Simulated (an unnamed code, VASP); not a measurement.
# HgF2 in two plane-wave programs, part 2 of 2

Wanted: the spread between two codes on one cell, functional and k mesh. The cell is taken from a series of VASP runs on this material, whose earlier steps may have relaxed, scaled or displaced it; both programs get it as it stands.

VASP 6.6.1 and the unnamed code.

So far. Step 4 (Side by side): The walks stopped with -0.02 GPa left in the unnamed code and -0.04 GPa in VASP; each walk ends within a tolerance, so the volume difference is uncertain by about these residues over the bulk modulus, most in soft cells.

### 5. The unnamed code: relaxation of cell and atoms, r2SCAN with rVV10

Level of this step: the unnamed code beside VASP: Kohn-Sham DFT, plane waves, r2SCAN with rVV10 (unnamed code).

The relaxed volume is the usual yardstick between codes: its relative difference is about their pressure difference at one cell divided by the bulk modulus. The cell compared in this pair holds 42.54 Å³, against 43.78 Å³ for the pair before.

The cell is taken from a series of VASP runs on this material, whose earlier steps may have relaxed, scaled or displaced it; both programs get it as it stands.

input.yaml reads:

```yaml
crystal:
  lattice:
    - [0.0, 2.7706572065, 2.7706572065]
    - [2.7706572065, 0.0, 2.7706572065]
    - [2.7706572065, 2.7706572065, 0.0]
  atoms:
    - { symbol: Hg, position: [0.0, 0.0, 0.0] }
    - { symbol: F, position: [0.75, 0.75, 0.75] }
    - { symbol: F, position: [0.25, 0.25, 0.25] }
hamiltonian:
  xc: r2scan
  pseudopotentials: { kind: paw }
  dispersion: rvv10
kpoints:
  mp_grid: { grid: [6, 6, 6] }
scf:
  occupations: { method: gaussian, width: 0.03 }
relax:
  f_tol: 0.01
  max_steps: 60
  cell: { stress_tol: 0.05 }
output:
  forces: true
  stress: true
```

Command:

```sh
$ dft run input.yaml --threads 4 --pin off --max-ram 9216MiB --backend cpu --events-out ev --progress --plain --runs-dir out
```

Numbers of over 12 decimals in the logs are rounded to 6 here.

What it wrote:

```text
[...]
Crystal: 3 atoms, lattice volume = 42.538 Å³
Basis set: ecut = 500 eV, 1067 PW (Γ), exchange–correlation on 128×128×128 points (64 copies of the dense FFT grid, shifted against one another)
Bands: 21, of which v1, the nominal top of the filled ones, is band 17 counted from 1 (16 counted from 0)
Symmetry: 48 space group operations
[...]
k-points: 16 of 216
[...]
-0.000000       0.003004      -0.000000
       -0.000000      -0.000000       0.003004
  P = ⅓ Tr σ = 0.0030 GPa (0.030 kbar)
--- Relaxed structure (3 steps of the walk, 3 accepted, 1 SCFs on fresh bases) ---
[...]
cell:  # Å, volume = 42.0655 Å³
    - [0, 2.760357, 2.760357]
    - [2.760357, 0, 2.760357]
    - [2.760357, 2.760357, 0]
  atoms:
    - { symbol: Hg, position: [0, 0, 0] }
    - { symbol: F, position: [0.75, 0.75, 0.75] }
    - { symbol: F, position: [0.25, 0.25, 0.25] }
[key lines of the parts left out:]
SCF converged after 6 iterations
Free energy (F): -15442.522596 eV
Fermi energy:    7.340606 eV
```

Elapsed: 4.4 s, on 4 threads of Arm Neoverse V1, shared host; peak memory 0.47 GiB; 16 s of CPU time.

### 6. VASP: relaxation of cell and atoms, r2SCAN with rVV10

The same cell, functional, mesh and smearing now go to VASP, with its own data sets and cutoff.

INCAR reads:

```
SYSTEM = HgF2
PREC = Accurate
ENCUT = 520
EDIFF = 1E-06
NELM = 100
ISMEAR = 0
SIGMA = 0.03
LREAL = .FALSE.
ALGO = Normal
METAGGA = R2SCAN
LUSE_VDW = .TRUE.
IVDW_NL = 2
BPARAM = 11.95
CPARAM = 0.0093
LASPH = .TRUE.
NBANDS = 19
LORBIT = 11
LWAVE = .FALSE.
LCHARG = .FALSE.
KPAR = 4
IBRION = 2
NSW = 50
ISIF = 3
EDIFFG = -0.006
```

POSCAR reads:

```
HgF2
1.0
    0.0000000000      2.7706572065      2.7706572065
    2.7706572065      0.0000000000      2.7706572065
    2.7706572065      2.7706572065      0.0000000000
Hg F
1 2
Direct
    0.0000000000      0.0000000000      0.0000000000
    0.7500000000      0.7500000000      0.7500000000
    0.2500000000      0.2500000000      0.2500000000
```

KPOINTS reads:

```
Automatic mesh
0
Gamma
6 6 6
0 0 0
```

Potentials, in the order of the species: Hg and F (PBE family, release 64).

Command:

```sh
$ mpirun -np 4 vasp_std
```

What it wrote:

```text
[banner, memory and clock lines left out]
running    4 mpi-ranks, on    1 nodes
[...]
|                                                                             |
|               ----> ADVICE to this user running VASP <----                  |
|                                                                             |
|     You have switched on vdW-DFT.                                           |
|     This routine was written and supplied by Jiri Klimes. We recommend      |
|     that you carefully read and cite the following publications:            |
|       J. Klimes, D.R. Bowler, A. Michelides                                 |
|          J. Phys.: Cond Matt. 22 022201 (2010)                              |
|       J. Klimes, D.R. Bowler, A. Michelides                                 |
|          Phys. Rev. B. 83, 195131 (2011)                                    |
|     and references therein.                                                 |
|                                                                             |

[...]
DAV:   3    -0.595444661069E+02    0.30557E-04   -0.62612E-05   617   0.154E-01    0.447E-02
Total rVV10 correction in eV:      0.7734466    26.9246752
Total rVV10 correction in eV:      0.7734466    26.9246752
Total rVV10 correction in eV:      0.7734466    26.9246752
Total rVV10 correction in eV:      0.7734466    26.9246752
DAV:   4    -0.595444627131E+02    0.33938E-05   -0.90459E-06   632   0.376E-02    0.366E-02
Total rVV10 correction in eV:      0.7734618    26.9246752
Total rVV10 correction in eV:      0.7734618    26.9246752
Total rVV10 correction in eV:      0.7734618    26.9246752
Total rVV10 correction in eV:      0.7734618    26.9246752
DAV:   5    -0.595444619424E+02    0.77076E-06   -0.24645E-06   614   0.155E-02
Total rVV10 correction in eV:      0.7734533    26.9246752
Total rVV10 correction in eV:      0.7734533    26.9246752
Total rVV10 correction in eV:      0.7734533    26.9246752
Total rVV10 correction in eV:      0.7734533    26.9246752
Total rVV10 correction in eV:      0.7734608    26.9246752
Total rVV10 correction in eV:      0.7734608    26.9246752
Total rVV10 correction in eV:      0.7734608    26.9246752
Total rVV10 correction in eV:      0.7734608    26.9246752
   3 F= -.59544462E+02 E0= -.59544462E+02  d E =-.384703E-05
[...]
reached required accuracy - stopping structural energy minimisation
```

Hardware: 4 MPI ranks of Intel Xeon 6975P-C (Granite Rapids), shared host.

Parts of OUTCAR (step 6):

```text
  Total        0.0009856      0.0009856      0.0009856      0.0000000      0.0000000      0.0000000
  in kB        0.0371422      0.0371422      0.0371422      0.0000000      0.0000000      0.0000000
  external PRESSURE =       0.0371422 kB  Pullay stress =       0.0000000 kB

 POSITION                                       TOTAL-FORCE (eV/Angst)
 -----------------------------------------------------------------------------------
      0.00000      0.00000      0.00000        -0.000000      0.000000     -0.000000
      4.15520      4.15520      4.15520         0.000000      0.000000      0.000000
      1.38507      1.38507      1.38507        -0.000000     -0.000000     -0.000000
 -----------------------------------------------------------------------------------
    total drift:                                0.000000     -0.000000      0.000000

  FREE ENERGIE OF THE ION-ELECTRON SYSTEM (eV)
  ---------------------------------------------------
  free  energy   TOTEN  =       -59.5444619424 eV

  energy  without entropy=      -59.5444619424  energy(sigma->0) =      -59.54446194

[... 2 parts as in an earlier step ...]

[... 2 further parts left out ...]
[key lines of the parts left out:]
E-fermi :  -1.2676
```

### 7. Side by side

Compared:

```tsv
quantity	unnamed code	VASP	difference
volume (Å³)	42.07	42.51	-1.05 %
edge a after relaxation, in the typed setting (Å)	3.904	3.918	-0.35 %
```

VASP's last cycles still show a density residual of 4e-03, so its state may not be settled. The walks stopped with 0.00 GPa left in the unnamed code and 0.00 GPa in VASP; each walk ends within a tolerance, so the volume difference is uncertain by about these residues over the bulk modulus, most in soft cells.

### 8. What came out

| Quantity | Value |
| --- | --- |
| difference in volume (relaxation of cell and atoms, r2SCAN) | -0.84 % |
| difference in volume (relaxation of cell and atoms, r2SCAN with rVV10) | -1.1 % |

What this shows: The difference in volume is -1.1 % (relaxation of cell and atoms, r2SCAN with rVV10), within the 1.2 % picked in this series as the mark of a large difference, as far as the stopping tolerances let one tell. Such differences can come from data sets, numerical settings and the points named under the comparisons, not from the functional's error against experiment.

[Lines on the potential files, build, host, timing and source positions are cut from VASP's logs without a mark.]

[Logs are printed without paths, hosts, clocks, repeated set-up lines and the standing remarks that a program may print on its own settings, such as how far it seeks lower states.]

[Hosts, paths, dates, database ids (printed as entryN), source tags and the programs' standing remarks are cut or masked in the printed files.]
